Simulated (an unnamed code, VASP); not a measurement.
# YN: VASP beside the unnamed code, part 2 of 2

Aim: how closely do two programs agree when they are given the same cell, functional and k mesh? The cell is taken from a series of runs on this material, whose earlier steps may have relaxed, scaled, displaced or heated it; both programs get it as it stands.

VASP 6.6.1 and the unnamed code.

So far: Set-up; VASP: relaxation of cell and atoms, r2SCAN.

## 3. The unnamed code: relaxation of cell and atoms, r2SCAN

Level of this step: the unnamed code beside VASP: Kohn-Sham DFT, plane waves, r2SCAN (unnamed code).

The unnamed code runs on its PAW soft_1 files.

The same cell, functional, mesh and smearing now go to the unnamed code.

input.yaml

```yaml
crystal:
  lattice:
    - [0.0, 2.4385, 2.4385]
    - [2.4385, 0.0, 2.4385]
    - [2.4385, 2.4385, 0.0]
  atoms:
    - { symbol: "Y", position: [0.0, 0.0, 0.0] }
    - { symbol: "N", position: [0.5, 0.5, 0.5] }
kpoints:
  mp_grid: { grid: [10, 10, 10] }
hamiltonian:
  xc: r2scan
  pseudopotentials: { kind: paw, paw: { folder: soft_1 } }
scf:
  occupations: { method: gaussian, width: 0.02 }
output:
  forces: true
  stress: true
  eigenvalues: true
basis:
  ecutwfc: 600.0
relax:
  adjacent_minimum: "off"
  f_tol: 0.005
  max_steps: 80
  cell: { stress_tol: 0.05 }
```

The run is started by

```sh
dft run input.yaml --threads 4 --pin off --max-ram 9216MiB --backend cpu --events-out ev --progress --plain --runs-dir out
```

Numbers of over 12 decimals in the logs are rounded to 6 here.

Log:

```text
Engine: dft, x86_64-unknown-linux-gnu
Pseudopotentials: kind: paw
Pseudopotential: Y, paw, valence charge 11, recommended cutoff 500 eV (meta_gga), soft_1/Y.paw
Pseudopotential: N, paw, valence charge 5, recommended cutoff 500 eV (meta_gga), soft_1/N.paw
Functional definition: r2SCAN
  parameter k0 = 0.174
  parameter k1 = 0.065
  parameter a1 = 4.9479
  exchange = r2scan_x(k0 = k0, k1 = k1, a1 = a1)
  correlation = r2scan_c
Crystal: 2 atoms, lattice volume = 29.000 Å³
Basis set: ecut = 600 eV, 941 PW (Γ), exchange–correlation on 120×120×120 points (64 copies of the dense FFT grid, shifted against one another)
Bands: 12, of which v1, the nominal top of the filled ones, is band 8 counted from 1 (7 counted from 0)
Symmetry: 48 space group operations
Space group: Fm-3m (ITA 225), of the structure as read, at distance tolerance 3.1e-5 Å
k-points: 47 of 1000
Non-local potential: Y, projectors of the file, l = 0: 3, l = 1: 2, l = 2: 2, l = 3: 1
Non-local potential: N, projectors of the file, l = 0: 2, l = 1: 2, l = 2: 1
PAW form: soft (Blöchl's): semilocal exchange-correlation on the pseudo side does not see the compensation charge
PAW frozen core: Y, regenerated for the run's functional (the file was generated under x = pbe(κ = 0.804, μ = 0.219515), c = pbe(β = 0.066725))
PAW frozen core: N, regenerated for the run's functional (the file was generated under x = pbe(κ = 0.804, μ = 0.219515), c = pbe(β = 0.066725))
PAW one-centre angular grid: Y, 590 points (default); XC on 160 Gauss nodes
PAW one-centre angular grid: N, 302 points (default); XC on 160 Gauss nodes
Initial density: superposition of atomic densities (chi_scale 0.1, normalization cell, long waves kept (reshape's long-wave potential 0.00 eV rms))
Initial wavefunctions: pseudopotential atomic-orbital guess
Functional: x = r2scan, c = r2scan; τ floored in thin density (d = 2e-4 eV/Å³)
SCF iter   1: F=—  HF=-4248.365411 eV  |F-HF|=—  |Δ(HF+E_count)|=         —  Δρ=5.38e-2  dr2=1.15e0  dr2_τ=1.81e-1  ethr=3.10e-3  ⟨swp⟩=5.9  Hψ=3011  notcnv=0
preconditioner: auto → none  [insulator: Δε(μ)=1.073 eV  Ē_g=18.148 eV  σ=0.020 eV  W_gap=1.00  n_scr=8 (ndim 8)  ℏωp=25.8 eV  f_vac=0.000  D(μ)=0.00/eV (n_scr^D=0)  ε∞_Penn≈3.0]
SCF iter   2: F=—  HF=-4248.554088 eV  |F-HF|=—  |Δ(HF+E_count)|=   1.89e-1  Δρ=5.10e-2  dr2=5.66e-1  dr2_τ=1.13e-1  ethr=3.10e-3  ⟨swp⟩=2.0  Hψ=1317  notcnv=0
SCF iter   3: F=—  HF=-4248.482450 eV  |F-HF|=—  |Δ(HF+E_count)|=   7.16e-2  Δρ=1.77e-2  dr2=8.37e-2  dr2_τ=6.03e-3  ethr=3.10e-3  ⟨swp⟩=2.0  Hψ=902  notcnv=0
SCF iter   4: F=—  HF=-4248.497126 eV  |F-HF|=—  |Δ(HF+E_count)|=   1.47e-2  Δρ=3.30e-3  dr2=1.74e-3  dr2_τ=4.79e-4  ethr=5.23e-4  ⟨swp⟩=2.0  Hψ=898  notcnv=0
SCF iter   5: F=—  HF=-4248.497731 eV  |F-HF|=—  |Δ(HF+E_count)|=   6.05e-4  Δρ=7.62e-4  dr2=1.33e-4  dr2_τ=1.04e-5  ethr=1.09e-5  ⟨swp⟩=2.6  Hψ=996  notcnv=0
SCF iter   6: F=—  HF=-4248.497747 eV  |F-HF|=—  |Δ(HF+E_count)|=   1.61e-5  Δρ=2.11e-4  dr2=1.99e-5  dr2_τ=1.01e-6  ethr=8.33e-7  ⟨swp⟩=2.1  Hψ=723  notcnv=0
SCF iter   7: F=—  HF=-4248.497744 eV  |F-HF|=—  |Δ(HF+E_count)|=   2.48e-6  Δρ=6.31e-5  dr2=1.80e-6  dr2_τ=1.35e-8  ethr=1.24e-7  ⟨swp⟩=2.0  Hψ=642  notcnv=0
SCF iter   8: F=-4248.497744 eV  HF=-4248.497744 eV  |F-HF|=3.69e-8  |Δ(HF+E_count)|=   3.10e-7  Δρ=1.08e-5  dr2=5.18e-8  dr2_τ=5.33e-10  ethr=6.25e-10  ⟨swp⟩=3.4  Hψ=2163  notcnv=0
the search or the solves at the SCF's close seem to have found levels that the self-consistency loop had missed (the run counts 1). By its estimate they hold under 1e-12 electrons; where the run keeps them, the occupations were computed again with them
SCF 1 converged in 8 iterations: F = -4248.497744 eV  dr2 = 5.18e-8
  greatest PAW one-centre occupation: 0.996 electrons in one spin orbital (limit 2), on the Y atom at site 0 (counted from 0), in its partial waves of l = 0
relax step   1: F+E_penalty+E_count = -4248.49774411 eV  Δ(F+E_penalty+E_count) = +0.000e0 eV  max|allowed force component| = 3.839e-29 eV/Å  Δτ_max = 0.0000 Å  P = +1.987 GPa  Ω = 29.000 Å³  (8 SCF iters, dr2 threshold 1.00e-7 eV, accepted)
[...]
relax step   2: F+E_penalty+E_count = -4248.49701279 eV  Δ(F+E_penalty+E_count) = +7.313e-4 eV  max|allowed force component| = 1.512e-30 eV/Å  Δτ_max = 0.0000 Å  P = -2.146 GPa  Ω = 29.717 Å³  energy of the carried Pulay correction = -1.820e-4 eV  (6 SCF iters, dr2 threshold 2.00e-7 eV, rejected (line search))
[...]
relax step   3: F+E_penalty+E_count = -4248.49970538 eV  Δ(F+E_penalty+E_count) = -1.961e-3 eV  max|allowed force component| = 5.423e-30 eV/Å  Δτ_max = 0.0000 Å  P = -0.040 GPa  Ω = 29.341 Å³  energy of the carried Pulay correction = -8.696e-5 eV  (8 SCF iters, accepted)
[...]
relax step   4: F+E_penalty+E_count = -4248.49979551 eV  Δ(F+E_penalty+E_count) = -9.013e-5 eV  max|allowed force component| = 6.541e-30 eV/Å  Δτ_max = 0.0000 Å  P = -0.038 GPa  Ω = 29.341 Å³  stress off target by 3.83e-2 GPa  SCF on the basis re-selected at this cell (its energy is not comparable with the rows above)  (5 SCF iters)
basis re-selected at this cell: Δ(F+E_penalty+E_count) = -9.013e-5 eV, ΔP = +0.001 GPa vs the last step (what re-selecting the basis moved, of the pressure what is left beyond the Pulay correction that the steps carried, after the strain that the cell walked since its last selection, with what the two solves' SCF thresholds leave and, on support functions, any second-order correction that the steps lacked; it is no m [...]
SCF converged after 5 iterations
Free energy (F): -4248.499796 eV
Harris-Foulkes:  -4248.499796 eV  (|F-HF|=8.19e-12)
Internal energy: -4248.499796 eV  (E = F + TS)
E sigma→0 (E₀):  -4248.499796 eV
Fermi energy:    12.118713 eV
--- Per-component energies (eV) ---
  E_band       = -61.124265
  E_kinetic    = 446.568530
  E_local      = -581.541360  (includes V_loc(G=0)·N_el)
  E_nonlocal   = 59.726399
  E_hartree    = 183.314008
  E_xc         = -235.294943
  E_vxc        = -316.643451  (∫ρ·V_xc dr)
  E_paw        = -2960.443813  (= ΣΔE_a)
  E_vpaw       = -53.202112  (= ΣTr[D̂ρ^β])
  E_aug_tail   = 0.000026  (compensation charges beyond the density's cutoff)
  E_vtau       = 17.339649  (kinetic-family band-sum trace: ∫τ·v_τ [+ j·A + Jᵃ·Aᵃ] dr)
  E_ewald      = -1160.645124
  E_core_change = -0.183517  (= ΣΔE_core)
  E_smearing   = -0.000000  (= −TS)
  E_closure    = 0.000000  (closes the sum)
  Σ components = -4248.499796   (vs F -4248.499796, Δ=0.00e0)
--- Forces (eV/Å), atoms counted from 1 ---
  atom   1  Y     -0.00000000    -0.00000000    -0.00000000
  atom   2  N      0.00000000     0.00000000     0.00000000
  max |Σ_I F_I| component: 1.22e-29 eV/Å
--- Stress (GPa, compression-positive) ---
       -0.038266      -0.000000      -0.000000
        0.000000      -0.038266      -0.000000
       -0.000000      -0.000000      -0.038266
  P = ⅓ Tr σ = -0.0383 GPa (-0.383 kbar)
--- Band table (eV; the first three rows and the last of 47) ---
  k-point 0: bands = [... 4 lower, -1.8276, 11.8292, 11.8292, 11.8292, 15.3810, 15.3810, 15.3810, 16.6470]
  k-point 1: bands = [... 4 lower, -1.6549, 11.2261, 11.4908, 11.4908, 15.4672, 15.6297, 15.6297, 17.2177]
  k-point 2: bands = [... 4 lower, -1.2158, 10.0311, 10.7949, 10.7949, 15.7147, 16.2940, 16.2940, 18.4507]
  k-point 46: bands = [... 4 lower, -1.0040, 9.7992, 10.2522, 10.4028, 15.2553, 17.3093, 19.5794, 20.1902]
--- Relaxed structure (3 steps of the walk, 2 accepted, 1 SCFs on fresh bases) ---
  F+E_penalty+E_count = -4248.49979551 eV   max|allowed force component| = 6.541e-30 eV/Å   (the final SCF, on the basis selected at the relaxed cell)
  cell:  # Å, volume = 29.3405 Å³
    - [0, 2.448007, 2.448007]
    - [2.448007, 0, 2.448007]
    - [2.448007, 2.448007, 0.0]
  atoms:
    - { symbol: Y, position: [0, 0, 0] }
    - { symbol: N, position: [0.5, 0.5, 0.5] }
```

The job ended after 3.5 s (4 threads of Intel Xeon Platinum 8488C (Sapphire Rapids), shared host; peak memory 0.47 GiB).

The column dr2 measures how far the density is from self-consistency, as an energy; F and HF (Harris–Foulkes) agree once it is small.

## 4. Comparison

Known differences besides the potentials themselves: VASP keeps PBE cores, the unnamed code makes them for the functional; the unnamed code adds a Pulay correction to the stress that steers its cell, VASP none. Total energies have different zeros and are not compared.

Both answers:

```csv
quantity,unnamed code,VASP,difference
volume (Å³),29.34,29.35,-0.04 %
"edge a after relaxation, in the typed setting (Å)",3.462,3.462,-0.01 %
```

## 5. Outcome

```
difference in volume (relaxation of cell and atoms, r2SCAN) : -0.043 %
```

What this shows: The difference in volume is -0.043 % (relaxation of cell and atoms, r2SCAN), within the 1.2 % picked in this series as the mark of a large difference, as far as the stopping tolerances let one tell. Such differences can come from data sets, numerical settings and the points named under the comparisons, not from the functional's error against experiment.

[Lines on the potential files, build, host, timing and source positions are cut from VASP's logs without a mark.]

[Logs are printed without paths, hosts, clocks, repeated set-up lines and the standing remarks that a program may print on its own settings, such as how far it seeks lower states.]

[Hosts, paths, dates, database ids (printed as entryN), source tags and the programs' standing remarks are cut or masked in the printed files.]

[VASP runs that did not converge can be left out without a line of their own.]
